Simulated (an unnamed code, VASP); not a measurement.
**TiS2 in two plane-wave programs**

One calculation is typed for both programs; each brings its own data sets. How far apart do they land? The structure shown is the start of the unnamed-code relaxation below; VASP solves that cell, so the two are compared at the walk's first step.

Program: the unnamed code. Level of theory: plane waves, with VASP 6.6.1 beside it; PBEsol with D3(BJ). Results are calculated unless marked as measured.

## Step 1: Set-up

The structure is trigonal, space group P-3m1 (No. 164). Conventional cell: a = 3.195 Å, b = 3.195 Å, c = 5.121 Å, α = 90.00°, β = 90.00°, γ = 120.00°. Nearest to S lie 3 Ti at 2.34 Å. Nearest to Ti lie 6 S at 2.34 Å. Farther neighbours and most contacts between anions are not listed.

## Step 2: unnamed code: relaxation, PBEsol with D3(BJ)

The unnamed code runs on its PAW soft_1 files.

The two programs are compared at the cell with which this relaxation starts, whose forces are those of its first step.

The input, input.yaml:

```yaml
crystal:
  lattice:
    - [3.1954803388, 0.0, 0.0]
    - [-1.5977401694, 2.7673671507, 0.0]
    - [0.0, 0.0, 5.121307749]
  atoms:
    - { symbol: S, position: [0.3333333333, 0.6666666667, 0.2809689619] }
    - { symbol: S, position: [0.6666666667, 0.3333333333, 0.7190310381] }
    - { symbol: Ti, position: [0.0, 0.0, 0.0] }
kpoints:
  mp_grid: { grid: [15, 15, 8] }
hamiltonian:
  xc: pbesol
  dispersion: d3bj
  pseudopotentials: { kind: paw, paw: { folder: soft_1 }, xc_functional: pbe }
scf:
  occupations: { method: methfessel_paxton, width: 0.2 }
output:
  forces: true
  stress: true
  eigenvalues: true
relax:
  adjacent_minimum: "off"
  f_tol: 0.001
  max_steps: 60
  cell: { stress_tol: 0.01, fix: [volume] }
```

On the command line:

```console
dft run input.yaml --threads 4 --pin off --max-ram 10240MiB --backend cpu --events-out ev --progress --plain --runs-dir out
```

Numbers of over 12 decimals in the logs are rounded to 6 here.

Output:

```text
Engine: dft, aarch64-unknown-linux-gnu
Pseudopotentials: kind: paw
Pseudopotential: S, paw, valence charge 6, recommended cutoff 420 eV (normal), soft_1/S.paw
Pseudopotential: Ti, paw, valence charge 12, recommended cutoff 420 eV (normal), soft_1/Ti.paw
Functional definition: PBEsol
  exchange = pbesol_x
  correlation = pbesol_c
Crystal: 3 atoms, lattice volume = 45.288 Å³
Basis set: ecut = 420 eV, 905 PW (Γ), exchange–correlation on 48×48×72 points (8 copies of the dense FFT grid, shifted against one another)
Bands: 16, of which v1, the nominal top of the filled ones, is band 12 counted from 1 (11 counted from 0)
Symmetry: 12 space group operations
Space group: P-3m1 (ITA 164), of the structure as read, at distance tolerance 3.6e-5 Å
k-points: 192 of 1800
Non-local potential: S, projectors of the file, l = 0: 2, l = 1: 2, l = 2: 1
Non-local potential: Ti, projectors of the file, l = 0: 3, l = 1: 2, l = 2: 3, l = 3: 1
PAW form: soft (Blöchl's): semilocal exchange-correlation on the pseudo side does not see the compensation charge
PAW frozen core: S, regenerated for the run's functional, and the local potential with it (the file was generated under x = pbe(κ = 0.804, μ = 0.219515), c = pbe(β = 0.066725))
PAW frozen core: Ti, regenerated for the run's functional, and the local potential with it (the file was generated under x = pbe(κ = 0.804, μ = 0.219515), c = pbe(β = 0.066725))
PAW one-centre angular grid: S, 110 points (default); XC on 64 Gauss nodes
PAW one-centre angular grid: Ti, 590 points (default); XC on 64 Gauss nodes
Initial density: superposition of atomic densities (chi_scale 0.1, normalization cell, long waves kept (reshape's long-wave potential 0.03 eV rms))
Initial wavefunctions: pseudopotential atomic-orbital guess
Functional: x = pbesol(κ = 0.804, μ = 0.123457), c = pbesol(β = 0.046)
SCF iter   1: F=—  HF=-4251.629354 eV  |F-HF|=—  |Δ(HF+E_count)|=         —  Δρ=1.30e-1  dr2=2.32e1  ethr=3.10e-3  ⟨swp⟩=5.3  Hψ=16551  notcnv=0
preconditioner: auto → Kerker (q_TF=auto, 2.454 Å⁻¹)  [metal: Δε(μ)=0.007 eV  Ē_g=7.132 eV  σ=0.200 eV  W_gap=0.03  n_scr=10 (ndim 8)  ℏωp=22.1 eV  f_vac=0.000  D(μ)=1.10/eV (n_scr^D=2)]
SCF iter   2: F=—  HF=-4249.793372 eV  |F-HF|=—  |Δ(HF+E_count)|=    1.84e0  S|Δr|=    0.00e0  Δρ=6.82e-2  dr2=7.66e0  ethr=3.10e-3  ⟨swp⟩=2.9  Hψ=5942  notcnv=0
SCF iter   3: F=—  HF=-4248.764982 eV  |F-HF|=—  |Δ(HF+E_count)|=    1.03e0  S|Δr|=    0.00e0  Δρ=1.38e-2  dr2=2.31e-1  ethr=3.10e-3  ⟨swp⟩=3.6  Hψ=5843  notcnv=0  defer=2
SCF iter   4: F=—  HF=-4248.728381 eV  |F-HF|=—  |Δ(HF+E_count)|=   3.66e-2  S|Δr|=    0.00e0  Δρ=3.97e-3  dr2=7.69e-3  ethr=9.61e-4  ⟨swp⟩=2.0  Hψ=4789  notcnv=0
SCF iter   5: F=—  HF=-4248.727111 eV  |F-HF|=—  |Δ(HF+E_count)|=   1.27e-3  S|Δr|=    0.00e0  Δρ=1.55e-3  dr2=1.37e-3  ethr=3.20e-5  ⟨swp⟩=2.2  Hψ=4427  notcnv=0
SCF iter   6: F=—  HF=-4248.727084 eV  |F-HF|=—  |Δ(HF+E_count)|=   2.70e-5  S|Δr|=    0.00e0  Δρ=4.18e-4  dr2=1.07e-4  ethr=5.71e-6  ⟨swp⟩=2.5  Hψ=4581  notcnv=0
SCF iter   7: F=—  HF=-4248.727079 eV  |F-HF|=—  |Δ(HF+E_count)|=   5.51e-6  S|Δr|=    0.00e0  Δρ=6.72e-5  dr2=2.81e-6  ethr=4.47e-7  ⟨swp⟩=2.8  Hψ=5307  notcnv=0
SCF iter   8: F=—  HF=-4248.727082 eV  |F-HF|=—  |Δ(HF+E_count)|=   3.33e-6  S|Δr|=    0.00e0  Δρ=1.12e-5  dr2=5.86e-8  ethr=4.17e-10  ⟨swp⟩=6.4  Hψ=19110  notcnv=0
SCF iter   9: F=-4248.727082 eV  HF=-4248.727082 eV  |F-HF|=5.29e-9  |Δ(HF+E_count)|=   1.58e-8  S|Δr|=    0.00e0  Δρ=3.93e-6  dr2=8.41e-9  ethr=2.44e-10  ⟨swp⟩=2.9  Hψ=11423  notcnv=0
SCF 1 converged in 9 iterations: F = -4248.727082 eV  dr2 = 8.41e-9
  greatest PAW one-centre occupation: 0.998 electrons in one spin orbital (limit 2), on the Ti atom at site 2 (counted from 0), in its partial waves of l = 0
relax step   1: F+E_penalty+E_count = -4248.72708224 eV  Δ(F+E_penalty+E_count) = +0.000e0 eV  max|allowed force component| = 2.675e-1 eV/Å  Δτ_max = 0.0000 Å  P = +9.517 GPa  Ω = 45.288 Å³  fix = [volume]  reactions: volume +9.517 GPa  (9 SCF iters, dr2 threshold 1.00e-7 eV, accepted)
[...]
relax step   2: F+E_penalty+E_count = -4248.73105319 eV  Δ(F+E_penalty+E_count) = -3.971e-3 eV  max|allowed force component| = 2.448e-3 eV/Å  Δτ_max = 0.0151 Å  P = +8.227 GPa  Ω = 45.288 Å³  energy of the carried Pulay correction = +1.827e-17 eV  fix = [volume]  reactions: volume +8.227 GPa  (4 SCF iters, dr2 threshold 3.00e-7 eV, accepted)
[...]
relax step   3: F+E_penalty+E_count = -4248.73105440 eV  Δ(F+E_penalty+E_count) = -1.212e-6 eV  max|allowed force component| = 1.105e-4 eV/Å  Δτ_max = 0.0002 Å  P = +8.237 GPa  Ω = 45.288 Å³  energy of the carried Pulay correction = -2.284e-18 eV  fix = [volume]  reactions: volume +8.237 GPa  (4 SCF iters, dr2 threshold 1.31e-9 eV, accepted)
[...]
relax step   4: F+E_penalty+E_count = -4248.73105461 eV  Δ(F+E_penalty+E_count) = -2.117e-7 eV  max|allowed force component| = 9.888e-6 eV/Å  Δτ_max = 0.0000 Å  P = +8.237 GPa  Ω = 45.288 Å³  energy of the carried Pulay correction = -9.136e-18 eV  fix = [volume]  reactions: volume +8.237 GPa  (3 SCF iters, dr2 threshold 3.78e-10 eV, accepted)
[...]
relax step   5: F+E_penalty+E_count = -4248.73105557 eV  Δ(F+E_penalty+E_count) = -9.608e-7 eV  max|allowed force component| = 7.502e-6 eV/Å  Δτ_max = 0.0000 Å  P = +8.237 GPa  Ω = 45.288 Å³  fix = [volume]  reactions: volume +8.237 GPa  stress off target by 3.06e-3 GPa on what of the cell is left free  SCF on the basis re-selected at this cell (its energy is not comparable with the rows above)  (5 SCF iters)
basis re-selected at this cell: Δ(F+E_penalty+E_count) = -9.608e-7 eV, ΔP = -0.000 GPa vs the last step (what re-selecting the basis moved, of the pressure what is left beyond the Pulay correction that the steps carried, after the strain that the cell walked since its last selection, with what the two solves' SCF thresholds leave and, on support functions, any second-order correction that the steps lacked; it is no m [...]
SCF converged after 5 iterations
Stability not checked: this state was not tested for a lower state beside it, because cold or Methfessel-Paxton smearing, or corrected tetrahedra, fill the levels in a way that the test cannot read (fill_not_monotonic; see scf.lower_state_search)
Free energy (F): -4248.731056 eV
Harris-Foulkes:  -4248.731056 eV  (|F-HF|=2.73e-12)
Internal energy: -4248.729786 eV  (E = F + TS)
E sigma→0 (E₀):  -4248.730738 eV
Entropy (-TS):   -0.001269 eV (-0.423 meV/atom)
Fermi energy:    11.280689 eV
--- Per-component energies (eV) ---
  E_band       = -132.758521
  E_kinetic    = 498.370392
  E_local      = -1301.979198  (includes V_loc(G=0)·N_el)
  E_nonlocal   = 131.345355
  E_hartree    = 523.408363
  E_xc         = -294.857062
  E_vxc        = -314.950021  (∫ρ·V_xc dr)
  E_paw        = -2201.615550  (= ΣΔE_a)
  E_vpaw       = -192.361729  (= ΣTr[D̂ρ^β])
  E_aug_tail   = -0.000077  (compensation charges beyond the density's cutoff)
  E_ewald      = -1602.390473
  E_disp       = -1.274818  (pairwise vdW)
  E_core_change = 0.263283  (= ΣΔE_core)
  E_smearing   = -0.001269  (= −TS)
  E_closure    = 0.000000  (closes the sum)
  Σ components = -4248.731056   (vs F -4248.731056, Δ=0.00e0)
--- Forces (eV/Å), atoms counted from 1 ---
  atom   1  S      0.00000000    -0.00000000     0.00000750
  atom   2  S      0.00000000     0.00000000    -0.00000750
  atom   3  Ti     0.00000000    -0.00000000     0.00000000
  max |Σ_I F_I| component: 1.64e-32 eV/Å
--- Stress (GPa, compression-positive) ---
        8.238842      -0.000000       0.000000
        0.000000       8.238842      -0.000000
        0.000000      -0.000000       8.234251
  P = ⅓ Tr σ = 8.2373 GPa (82.373 kbar)
--- Band table (eV; the first three rows and the last of 192) ---
  k-point 0: bands = [... 8 lower, 8.5794, 11.8833, 11.8833, 12.0362, 12.0874, 12.0874, 12.2424, 14.7473]
  k-point 1: bands = [... 8 lower, 8.6026, 11.2461, 11.7617, 11.7617, 12.0834, 12.0834, 12.7496, 14.9097]
  k-point 2: bands = [... 8 lower, 8.6620, 10.1485, 11.5119, 11.5119, 12.0553, 12.0553, 13.0861, 15.2886]
  k-point 191: bands = [... 8 lower, 6.9221, 7.3138, 9.0329, 9.0329, 12.9113, 12.9113, 13.1723, 16.1711]
--- Relaxed structure (4 steps of the walk, 4 accepted, 1 SCFs on fresh bases) ---
  F+E_penalty+E_count = -4248.73105557 eV   max|allowed force component| = 7.502e-6 eV/Å   (the final SCF, on the basis selected at the relaxed cell)
  cell:  # Å, volume = 45.2881 Å³
    - [3.195784, 0.0, 0]
    - [-1.597892, 2.767631, 0]
    - [0, 0, 5.120333]
  atoms:
    - { symbol: S, position: [0.333333, 0.666667, 0.283886] }
    - { symbol: S, position: [0.666667, 0.333333, 0.716114] }
    - { symbol: Ti, position: [0, 0, 0] }
```

The job ended after 11 s (4 threads of Arm Neoverse V1, shared host; peak memory 0.44 GiB).

The column dr2 measures how far the density is from self-consistency, as an energy; F and HF (Harris–Foulkes) agree once it is small.

## Step 3: VASP: single point, PBEsol with D3(BJ), start cell, pair 1

The same cell, functional, mesh and smearing now go to VASP, with its own data sets.

Lines of VASP's logs that name or quote its potential files are left out.

The input, INCAR:

```
SYSTEM = TiS2
PREC = Accurate
ENCUT = 400
EDIFF = 1E-06
NELM = 120
ISMEAR = 1
SIGMA = 0.2
LREAL = .FALSE.
ALGO = Normal
GGA = PS
IVDW = 12
NBANDS = 18
LASPH = .TRUE.
LORBIT = 11
LWAVE = .FALSE.
LCHARG = .FALSE.
ISIF = 2
GGA_COMPAT = .FALSE.
KPAR = 2
```

The input, POSCAR:

```
TiS2
1.0
    3.1954800000      0.0000000000      0.0000000000
   -1.5977400000      2.7673670000      0.0000000000
    0.0000000000      0.0000000000      5.1213080000
S Ti
2 1
Direct
    0.3333333333      0.6666666667      0.2809690415
    0.6666666667      0.3333333333      0.7190309585
    0.0000000000      0.0000000000      0.0000000000
```

The input, KPOINTS:

```
Automatic mesh
0
Gamma
15 15 8
0 0 0
```

PAW data sets: S and Ti_sv (PBE family, release 64).

On the command line:

```console
mpirun -np 2 vasp_std
```

Output:

```text
[banner, memory and clock lines left out]
running    2 mpi-ranks, on    1 nodes
 distrk:  each k-point on    1 cores,    2 groups
 distr:  one band on    1 cores,    1 groups

 POSCAR found type information on POSCAR S Ti
 POSCAR found :  2 types and       3 ions
|                                                                             |
|               ----> ADVICE to this user running VASP <----                  |
|                                                                             |
|     You enforced a specific xc type in the INCAR file but a different       |
|     [... a line on the potential file left out ...]
|     I HOPE YOU KNOW WHAT YOU ARE DOING!                                     |
|                                                                             |

 LDA part: xc-table for (Slater+PW92), standard interpolation
 POSCAR, INCAR and KPOINTS ok, starting setup
 FFT: planning ... GRIDC
 FFT: planning ... GRID_SOFT
 FFT: planning ... GRID
 WAVECAR not read
 entering main loop
       N       E                     dE             d eps       ncg     rms          rms(c)
DAV:   1     0.186387384327E+03    0.18639E+03   -0.10304E+04  6912   0.117E+03
DAV:   2    -0.632335474838E+01   -0.19271E+03   -0.18763E+03  7332   0.331E+02
DAV:   3    -0.229831636545E+02   -0.16660E+02   -0.16218E+02  9408   0.936E+01
DAV:   4    -0.235818081060E+02   -0.59864E+00   -0.59769E+00  9258   0.168E+01
DAV:   5    -0.235979055277E+02   -0.16097E-01   -0.16094E-01  9768   0.256E+00    0.174E+01
DAV:   6    -0.216786111646E+02    0.19193E+01   -0.24741E+01  8554   0.440E+01    0.979E+00
DAV:   7    -0.210014802612E+02    0.67713E+00   -0.11740E+01  8870   0.261E+01    0.644E+00
DAV:   8    -0.208419005934E+02    0.15958E+00   -0.17508E+00  8466   0.114E+01    0.193E+00
DAV:   9    -0.208272058108E+02    0.14695E-01   -0.17038E-01  8590   0.377E+00    0.653E-01
DAV:  10    -0.208275857398E+02   -0.37993E-03   -0.99819E-03  8042   0.789E-01    0.231E-01
DAV:  11    -0.208276647998E+02   -0.79060E-04   -0.13569E-03  8256   0.281E-01    0.166E-01
DAV:  12    -0.208274737444E+02    0.19106E-03   -0.49247E-04  8980   0.170E-01    0.681E-02
DAV:  13    -0.208274590436E+02    0.14701E-04   -0.16045E-04  8884   0.102E-01    0.261E-02
DAV:  14    -0.208274577842E+02    0.12594E-05   -0.96129E-06  7604   0.233E-02    0.108E-02
DAV:  15    -0.208274580119E+02   -0.22773E-06   -0.42883E-07  4166   0.479E-03
   1 F= -.22101706E+02 E0= -.22101323E+02  d E =-.114813E-02
```

Parts of OUTCAR (step 3):

```text
ion  position               nearest neighbor table
   1  0.333  0.667  0.281-   3 2.34   3 2.34   3 2.34
   2  0.667  0.333  0.719-   3 2.34   3 2.34   3 2.34
   3  0.000  0.000  0.000-   1 2.34   2 2.34   2 2.34   1 2.34   2 2.34   1 2.34

  LATTYP: Found a hexagonal cell.
 ALAT       =     3.1954800000
 C/A-ratio  =     1.6026725249

 Subroutine GETGRP returns: Found 12 space group operations
 (whereof 12 operations were pure point group operations)

The static configuration has the point symmetry D_3d.

 Found    192 irreducible k-points:

   k-points           NKPTS =    192   k-points in BZ     NKDIM =    192   number of bands    NBANDS=     18

   dimension x,y,z NGX =    24 NGY =   24 NGZ =   36
   dimension x,y,z NGXF=    48 NGYF=   48 NGZF=   72

   ENCUT  =  400.0 eV  29.40 Ry    5.42 a.u.   5.21  5.21  8.35*2*pi/ulx,y,z

   NELECT =      24.0000    total number of electrons

 k-points in reciprocal lattice and weights: Automatic mesh
   0.00000000  0.00000000  0.00000000       0.001
   0.06666667  0.00000000  0.00000000       0.003
   0.13333333  0.00000000  0.00000000       0.003
   0.20000000  0.00000000  0.00000000       0.003
   0.26666667  0.00000000  0.00000000       0.003
   0.33333333  0.00000000  0.00000000       0.003
   0.40000000  0.00000000  0.00000000       0.003
   0.46666667  0.00000000  0.00000000       0.003
   0.06666667  0.06666667  0.00000000       0.003
[...]
0.33333333  0.26666667  0.50000000       0.007
   0.33333333  0.33333333  0.50000000       0.001

 average (electrostatic) potential at core
       1 -83.2002       2 -83.2002       3 -72.4826

 E-fermi :   8.2975

 k-point     1 :       0.0000    0.0000    0.0000
  band No.  band energies     occupation
    ...
      5      -6.8237      2.00000
      6      -3.9154      2.00000
      7       1.4895      2.00000
      8       5.5331      2.00000
      9       5.5331      2.00000
     10       8.8809     -0.00030
     11       8.8809     -0.00030
     12       9.0787     -0.00000
     13       9.0787     -0.00000
     14       9.0854     -0.00000
    ...

 k-point     2 :       0.0667    0.0000    0.0000
  band No.  band energies     occupation
    ...
      6      -3.9033      2.00000
      7       1.5715      2.00000
      8       5.4047      2.00000
      9       5.5534      2.00000
     10       8.1648      1.89315
     11       8.4163      0.16539
     12       9.0434     -0.00000
     13       9.0602     -0.00000
     14       9.4726     -0.00000
     15       9.4807     -0.00000
    ...

 k-point     3 :       0.1333    0.0000    0.0000
  band No.  band energies     occupation
    ...
      7       1.8100      2.00000
      8       5.0732      2.00000
      9       5.6059      2.00000
     10       7.0841      2.00000
     11       7.8736      2.01065
     12       8.5838     -0.06115
     13       8.9636     -0.00003
     14       9.7813     -0.00000
     15       9.8267     -0.00000
     16      12.0179     -0.00000
    ...

 Edisp (eV)   -1.27425

  Total       2.59113     2.59113     2.77859    -0.00000     0.00000     0.00000
  in kB      91.66757    91.66758    98.29949    -0.00000     0.00000     0.00000
  external pressure =       93.88 kB  Pullay stress =        0.00 kB

  energy-cutoff  :      400.00
  volume of cell :       45.29
      direct lattice vectors                 reciprocal lattice vectors
     3.195480000  0.000000000  0.000000000     0.312942031  0.180677156  0.000000000
    -1.597740000  2.767367000  0.000000000     0.000000000  0.361354313  0.000000000
     0.000000000  0.000000000  5.121308000     0.000000000  0.000000000  0.195262617

 POSITION                                       TOTAL-FORCE (eV/Angst)
 -----------------------------------------------------------------------------------
     -0.00000      1.84491      1.43893        -0.000000     -0.000000      0.275377
      1.59774      0.92246      3.68238         0.000000      0.000000     -0.275377
      0.00000      0.00000      0.00000        -0.000000      0.000000      0.000000
 -----------------------------------------------------------------------------------
    total drift:                               -0.000000      0.000000      0.000000

  FREE ENERGIE OF THE ION-ELECTRON SYSTEM (eV)
  ---------------------------------------------------
  free  energy   TOTEN  =       -22.1017059628 eV

  energy  without entropy=      -22.1005578347  energy(sigma->0) =      -22.10132325

 total charge
# of ion       s       p       d       tot
------------------------------------------
    1        1.358   2.372   0.000   3.730
    2        1.358   2.372   0.000   3.730
    3        2.206   6.244   1.997  10.448
--------------------------------------------------
tot          4.921  10.988   1.997  17.907

[... 3 further parts left out ...]
```

This run has no spin polarisation, so a moment on Ti, if there is one, isn't seen.

## Step 4: Comparison

Known differences besides the potentials themselves: the cutoff is 420 eV in the unnamed code and 400 eV in VASP; the unnamed code makes its cores anew for this functional, VASP keeps those of its PBE data sets. Total energies have different zeros and are not compared.

Forces (eV/Å; atoms numbered as in POSCAR):

```tsv
atom	unnamed code x, y, z	VASP x, y, z
S1	0.000, 0.000, 0.267	0.000, 0.000, 0.275
S2	0.000, 0.000, -0.267	0.000, 0.000, -0.275
Ti3	0.000, 0.000, 0.000	0.000, 0.000, 0.000
```

The forces differ by 3.7 meV/Å r.m.s., which is 2.9 % of the r.m.s. force of 0.130 eV/Å (both taken over all components).

## Step 5: unnamed code: relaxation, PBEsol with D3(BJ)

The two programs are compared at the cell with which this relaxation starts, whose forces are those of its first step. The cell compared in this pair holds 46.29 Å³, against 45.29 Å³ for the pair before.

The structure compared here is the start of the unnamed-code relaxation; VASP solves that cell, so the two are compared at the walk's first step.

input.yaml, the sections that differ from step 2:

```yaml
crystal:
  lattice:
    - [3.2177005864, 0.0, 0.0]
    - [-1.6088502932, 2.7866104496, 0.0]
    - [0.0, 0.0, 5.1630607164]
  atoms:
    - { symbol: S, position: [0.3333333333, 0.6666666667, 0.2779910874] }
    - { symbol: S, position: [0.6666666667, 0.3333333333, 0.7220089126] }
    - { symbol: Ti, position: [0.0, 0.0, 0.0] }
# kpoints, hamiltonian, scf, output, relax: as in step 2
```

On the command line:

```console
dft run input.yaml --threads 4 --pin off --max-ram 10240MiB --backend cpu --events-out ev --progress --plain --runs-dir out
```

Output:

```text
[...]
Crystal: 3 atoms, lattice volume = 46.294 Å³
Basis set: ecut = 420 eV, 941 PW (Γ), exchange–correlation on 48×48×72 points (8 copies of the dense FFT grid, shifted against one another)
Bands: 16, of which v1, the nominal top of the filled ones, is band 12 counted from 1 (11 counted from 0)
Symmetry: 12 space group operations
[...]
k-points: 192 of 1800
[...]
--- Relaxed structure (4 steps of the walk, 4 accepted, 1 SCFs on fresh bases) ---
[...]
cell:  # Å, volume = 46.2945 Å³
    - [3.218977, 0, 0]
    - [-1.609489, 2.787716, 0]
    - [0, 0, 5.158966]
  atoms:
    - { symbol: S, position: [0.333333, 0.666667, 0.280969] }
    - { symbol: S, position: [0.666667, 0.333333, 0.719031] }
    - { symbol: Ti, position: [0, 0, 2.2388224585752004e-19] }
[key lines of the parts left out:]
SCF converged after 6 iterations
Free energy (F): -4248.776056 eV
Fermi energy:    10.913823 eV
P = ⅓ Tr σ = 6.1340 GPa (61.340 kbar)
```

Run time: 11 s. Hardware: 4 threads of Arm Neoverse V1, shared host; peak memory 0.44 GiB.

[end of part 1 of 2]

[Lines on the potential files, build, host, timing and source positions are cut from VASP's logs without a mark.]

[Logs are printed without paths, hosts, clocks, repeated set-up lines and the standing remarks that a program may print on its own settings, such as how far it seeks lower states.]

[Hosts, paths, dates, database ids (printed as entryN), source tags and the programs' standing remarks are cut or masked in the printed files.]

[VASP runs that did not converge can be left out without a line of their own.]
